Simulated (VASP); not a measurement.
# Li2S (Fm-3m) in VASP: single point with PBE

Aim: the single point of Li2S with PBE.

Program: VASP 6.6.1. These are calculated values, not measurements. Logs are shortened: lines on timing, memory, paths and dates and some standing lists are left out, and cuts for length are marked.

## Step 1: The crystal as given

The structure is cubic, space group Fm-3m (No. 225). The conventional cell has a = 5.706 Å, b = 5.706 Å, c = 5.706 Å, α = 90.00°, β = 90.00°, γ = 90.00°. Li (site symmetry -43m) has 4 S at 2.47 Å as nearest neighbours. Around S (site symmetry m-3m) lie 8 Li at 2.47 Å.

The cell comes from a database or a generator and needn't be the stable form of this composition.

## Step 2: Single point, PBE

The input, INCAR:

```
ALGO = Normal
EDIFF = 1E-6
ENCUT = 520
GGA = PE
ISIF = 2
ISMEAR = 0
LASPH = True
LCHARG = True
LELF = True
LREAL = False
LVHAR = True
LWAVE = False
NBANDS = 13
NELM = 80
PREC = Accurate
SIGMA = 0.01
```

The input, KPOINTS:

```
k-points
0
Gamma
  8 8 8
```

The input, POSCAR:

```
Li2S
1.0
    0.0000000000      2.8528624274      2.8528624274
    2.8528624274      0.0000000000      2.8528624274
    2.8528624274      2.8528624274      0.0000000000
Li S
2 1
Direct
    0.7500000000      0.7500000000      0.7500000000
    0.2500000000      0.2500000000      0.2500000000
    0.0000000000      0.0000000000      0.0000000000
```

Potentials or basis: VASP PAW PBE potentials, release 64 (Li_sv, S).

Run with:

```bash
$ cat potpaw_PBE.64/Li_sv/POTCAR potpaw_PBE.64/S/POTCAR > POTCAR
$ mpirun -np 1 vasp_std > vasp.out
```

OUTCAR:

```text
EDIFF = 1E-6
   ENCUT = 520
   GGA = PE
   ISIF = 2
   ISMEAR = 0
   LASPH = True
   LREAL = False
   NELM = 80
   PREC = Accurate

 ion  position               nearest neighbor table
   1  0.750  0.750  0.750-   3 2.47   3 2.47   3 2.47   3 2.47
   2  0.250  0.250  0.250-   3 2.47   3 2.47   3 2.47   3 2.47
   3  0.000  0.000  0.000-   1 2.47   1 2.47   1 2.47   1 2.47   2 2.47   2 2.47   2 2.47   2 2.47

  LATTYP: Found a face centered cubic cell.
 ALAT       =     5.7057248548

  Lattice vectors:

 A1 = (   0.0000000000,   2.8528624274,   2.8528624274)
 A2 = (   2.8528624274,   0.0000000000,   2.8528624274)
 A3 = (   2.8528624274,   2.8528624274,   0.0000000000)

Analysis of symmetry for initial positions (statically):
=====================================================================
 Subroutine PRICEL returns:
 Original cell was already a primitive cell.

 Routine SETGRP: Setting up the symmetry group for a
 face centered cubic supercell.

 Subroutine GETGRP returns: Found 48 space group operations
 (whereof 48 operations were pure point group operations)
 out of a pool of 48 trial point group operations.

The static configuration has the point symmetry O_h .

Analysis of symmetry for dynamics (positions and initial velocities):
=====================================================================
 Subroutine PRICEL returns:
 Original cell was already a primitive cell.

 Routine SETGRP: Setting up the symmetry group for a
 face centered cubic supercell.

 Subroutine GETGRP returns: Found 48 space group operations
 (whereof 48 operations were pure point group operations)
 out of a pool of 48 trial point group operations.

The dynamic configuration has the point symmetry O_h .

 Subroutine INISYM returns: Found 48 space group operations
 (whereof 48 operations are pure point group operations),
 and found     1 'primitive' translations

----------------------------------------------------------------------------------------

                                     Primitive cell

  volume of cell :      46.4379

  direct lattice vectors                    reciprocal lattice vectors
     0.000000000  2.852862427  2.852862427    -0.175262570  0.175262570  0.175262570
     2.852862427  0.000000000  2.852862427     0.175262570 -0.175262570  0.175262570
     2.852862427  2.852862427  0.000000000     0.175262570  0.175262570 -0.175262570

  length of vectors
     4.034556736  4.034556736  4.034556736     0.303563675  0.303563675  0.303563675

  position of ions in fractional coordinates (direct lattice)
     0.750000000  0.750000000  0.750000000
     0.250000000  0.250000000  0.250000000
     0.000000000  0.000000000  0.000000000

  ion indices of the primitive-cell ions
   primitive index   ion index
                 1           1
                 2           2
                 3           3

----------------------------------------------------------------------------------------

 KPOINTS: k-points

Automatic generation of k-mesh.
 Grid dimensions read from file:
 generate k-points for:    8    8    8

 Generating k-lattice:

  Cartesian coordinates                     Fractional coordinates (reciprocal lattice)
    -0.021907821  0.021907821  0.021907821     0.125000000  0.000000000  0.000000000
     0.021907821 -0.021907821  0.021907821     0.000000000  0.125000000  0.000000000
     0.021907821  0.021907821 -0.021907821     0.000000000  0.000000000  0.125000000

  Length of vectors
     0.037945459  0.037945459  0.037945459

  Shift w.r.t. Gamma in fractional coordinates (k-lattice)
     0.000000000  0.000000000  0.000000000

 Subroutine IBZKPT returns following result:
 ===========================================

 Found     29 irreducible k-points:

 Following reciprocal coordinates:
            Coordinates               Weight
  0.000000  0.000000  0.000000      1.000000
  0.125000  0.000000  0.000000      8.000000
  0.250000  0.000000  0.000000      8.000000
  0.375000  0.000000  0.000000      8.000000
  0.500000  0.000000  0.000000      4.000000
  0.125000  0.125000  0.000000      6.000000
[... 16 lines left out ...]
  0.500000  0.250000  0.125000     48.000000
 -0.375000  0.250000  0.125000     24.000000
 [... further k-points ...]
   k-points           NKPTS =     29   k-points in BZ     NKDIM =     29   number of bands    NBANDS=     13
   number of dos      NEDOS =    301   number of ions     NIONS =      3
   total plane-waves  NPLWV =  27000
   dimension x,y,z NGX =    30 NGY =   30 NGZ =   30
   dimension x,y,z NGXF=    60 NGYF=   60 NGZF=   60
   ions per type =               2   1
   NGX,Y,Z   is equivalent  to a cutoff of  12.36, 12.36, 12.36 a.u.
   NGXF,Y,Z  is equivalent  to a cutoff of  24.72, 24.72, 24.72 a.u.
 SYSTEM =  unknown system
   PREC   = accura    normal or accurate (medium, high low for compatibility)
   ISTART =      0    job   : 0-new  1-cont  2-samecut
   ICHARG =      2    charge: 1-file 2-atom 10-const
   ISPIN  =      1    spin polarized calculation?
   LNONCOLLINEAR =      F non collinear calculations
   LSORBIT =      F    spin-orbit coupling
   LASPH  =      T    aspherical Exc in radial PAW
   ENCUT  =  520.0 eV  38.22 Ry    6.18 a.u.   7.50  7.50  7.50*2*pi/ulx,y,z
   NELM   =     80;   NELMIN=  2; NELMDL= -5     # of ELM steps
   EDIFF  = 0.1E-05   stopping-criterion for ELM
   LREAL  =      F    real-space projection
   EDIFFG = 0.1E-04   stopping-criterion for IOM
   NSW    =      0    number of steps for IOM
   IBRION =     -1    ionic relax: 0-MD 1-quasi-New 2-CG
   NFREE  =      0    steps in history (QN), initial steepest desc. (CG)
   ISIF   =      2    stress and relaxation
   ISYM   =      2    0-nonsym 1-usesym 2-fastsym
   POTIM  = 0.5000    time-step for ionic-motion
   TEBEG  =    0.0;   TEEND  =   0.0 temperature during run
   PSTRESS=    0.0 pullay stress
   NELECT =      12.0000    total number of electrons
   NUPDOWN=      -1.0000    fix difference up-down
   EMIN   =  10.00;   EMAX   =-10.00  energy-range for DOS
   EFERMI =   0.00;   METHOD = LEGACY
   ISMEAR =     0;   SIGMA  =   0.01  broadening in eV -4-tet -1-fermi 0-gaus
   EFERMI_NEDOS =   21; number of points for ismear=-14 and -15
   IALGO  =     38    algorithm
   IMIX   =      4    mixing-type and parameters
     AMIX     =   0.40;   BMIX     =  1.00
     AMIX_MAG =   1.60;   BMIX_MAG =  1.00
  volume/ion in A,a.u.               =      15.48       104.46
  Fermi-wavevector in a.u.,A,eV,Ry     =   1.042744  1.970501 14.793823  1.087315
  Thomas-Fermi vector in A             =   2.177423
   LORBIT       =      0    0 simple, 1 ext, 2 COOP (PROOUT), +10 PAW based schemes
   GGA     = PE    functional components
   LHFCALC =     F    Hartree Fock is set to
   AEXX    =    0.0000 exact exchange contribution
   IVDW    =     0    specifies the selected vdW correction
   LEPSILON=     F    determine dielectric tensor
   LRPA    =     F    only Hartree local field effects (RPA)
 non-spin polarized calculation
 Gauss-broadening in eV      SIGMA  =   0.01
  energy-cutoff  :      520.00
  volume of cell :       46.44
 maximum number of plane-waves:      1283
   NGX = 15   NGY = 15   NGZ = 15

 number of electron      11.9999985 magnetization

 Free energy of the ion-electron system (eV)
  ---------------------------------------------------
  ext. energy  EPLUGINS =         0.00000000
  ---------------------------------------------------
  free energy    TOTEN  =       -11.99601707 eV

  energy without entropy =      -11.99601707  energy(sigma->0) =      -11.99601707

 E-fermi :   1.5916     XC(G=0):  -8.4919

 val. band max:        1.4398595091   @ k =   0.0000   0.0000   0.0000
 cond. band min:       4.8309470140   @ k =   0.5000   0.5000   0.0000
 fundamental gap:      3.3910875049
 Fermi energy:         1.5915989063

 k-point     1 :       0.0000    0.0000    0.0000
  band No.  band energies     occupation
      1     -42.7486      2.00000
      2     -42.7066      2.00000
      3      -9.5722      2.00000
      4       1.4399      2.00000
      5       1.4399      2.00000
      6       1.4399      2.00000
      7       5.6952      0.00000
      8       7.6673      0.00000
      9       7.6673      0.00000
     10       7.6673      0.00000
     11      12.6085      0.00000
     12      12.6085      0.00000
     13      13.8456      0.00000

 k-point     2 :       0.1250    0.0000    0.0000
  band No.  band energies     occupation
      1     -42.7469      2.00000
      2     -42.7081      2.00000
      3      -9.5160      2.00000
      4       0.8475      2.00000
      5       1.3526      2.00000
      6       1.3526      2.00000
      7       6.1260      0.00000
      8       7.9017      0.00000
      9       7.9018      0.00000
     10       8.0143      0.00000
     11      11.6466      0.00000
     12      11.6466      0.00000
     13      13.9894      0.00000

 k-point     3 :       0.2500    0.0000    0.0000
  band No.  band energies     occupation
      1     -42.7421      2.00000
      2     -42.7123      2.00000
      3      -9.3720      2.00000
      4      -0.2364      2.00000
      5       1.1636      2.00000
      6       1.1636      2.00000
      7       6.7975      0.00000
      8       8.2261      0.00000
      9       8.2261      0.00000
     10       8.8477      0.00000
     11      11.2779      0.00000
     12      11.2779      0.00000
     13      14.4215      0.00000
[... 305 lines left out ...]
 k-point    23 :       0.5000    0.2500    0.1250
  band No.  band energies     occupation
      1     -42.7332      2.00000
      2     -42.7203      2.00000
      3      -9.1338      2.00000
      4      -0.8910      2.00000
      5       0.2250      2.00000
      6       0.6876      2.00000
      7       7.1645      0.00000
      8       8.2053      0.00000
      9       9.4362      0.00000
     10       9.8506      0.00000
     11      11.4201      0.00000
     12      13.7915      0.00000
     13      15.2106      0.00000

 k-point    24 :      -0.3750    0.2500    0.1250
  band No.  band energies     occupation
      1     -42.7267      2.00000
      2     -42.7266      2.00000
      3      -9.0770      2.00000
      4      -1.1213      2.00000
      5       0.2044      2.00000
      6       0.5421      2.00000
      7       7.2981      0.00000
      8       8.0748      0.00000
      9       9.7821      0.00000
     10      10.4206      0.00000
     11      11.7658      0.00000
     12      13.0785      0.00000
     13      14.8050      0.00000

 [... further k-points ...]
[... 5 lines left out ...]
  --------------------------------------------------------------------------------------
  -------------------------------------------------------------------------------------
  Total       -0.0268829     -0.0268829     -0.0268829      0.0000000     -0.0000000      0.0000000
  in kB       -0.9275009     -0.9275009     -0.9275009      0.0000000     -0.0000000      0.0000000
  external PRESSURE =      -0.9275009 kB  Pullay stress =       0.0000000 kB

 VOLUME and BASIS-vectors are now :
 -----------------------------------------------------------------------------
  energy-cutoff  :      520.00
  volume of cell :       46.44
      direct lattice vectors                 reciprocal lattice vectors
     0.000000000  2.852862427  2.852862427    -0.175262570  0.175262570  0.175262570
     2.852862427  0.000000000  2.852862427     0.175262570 -0.175262570  0.175262570
     2.852862427  2.852862427  0.000000000     0.175262570  0.175262570 -0.175262570

 POSITION                                       TOTAL-FORCE (eV/Angst)
 -----------------------------------------------------------------------------------
      4.27929      4.27929      4.27929        -0.000000      0.000000     -0.000000
      1.42643      1.42643      1.42643         0.000000     -0.000000      0.000000
      0.00000      0.00000      0.00000        -0.000000      0.000000     -0.000000
 -----------------------------------------------------------------------------------
    total drift:                                0.000000     -0.000000      0.000000

  FREE ENERGIE OF THE ION-ELECTRON SYSTEM (eV)
  ---------------------------------------------------
  free  energy   TOTEN  =       -11.9960170707 eV

  energy  without entropy=      -11.9960170707  energy(sigma->0) =      -11.99601707
```

Run time: 25 s. Hardware: 1 thread of Intel Xeon Platinum 8259CL at 2.50GHz (Skylake/Cascade Lake), shared host; peak memory 0.16 GiB.

Results:

| Quantity | Value |
| --- | --- |
| Free energy | -11.9960 eV |
| Band gap on the k mesh | 3.39 eV, indirect (least direct gap 4.26 eV) |

Caveat: the cutoff is under 1.25 times the usual one of these potentials, so pressure, stress and relaxed cells hold a basis-set (Pulay) error.
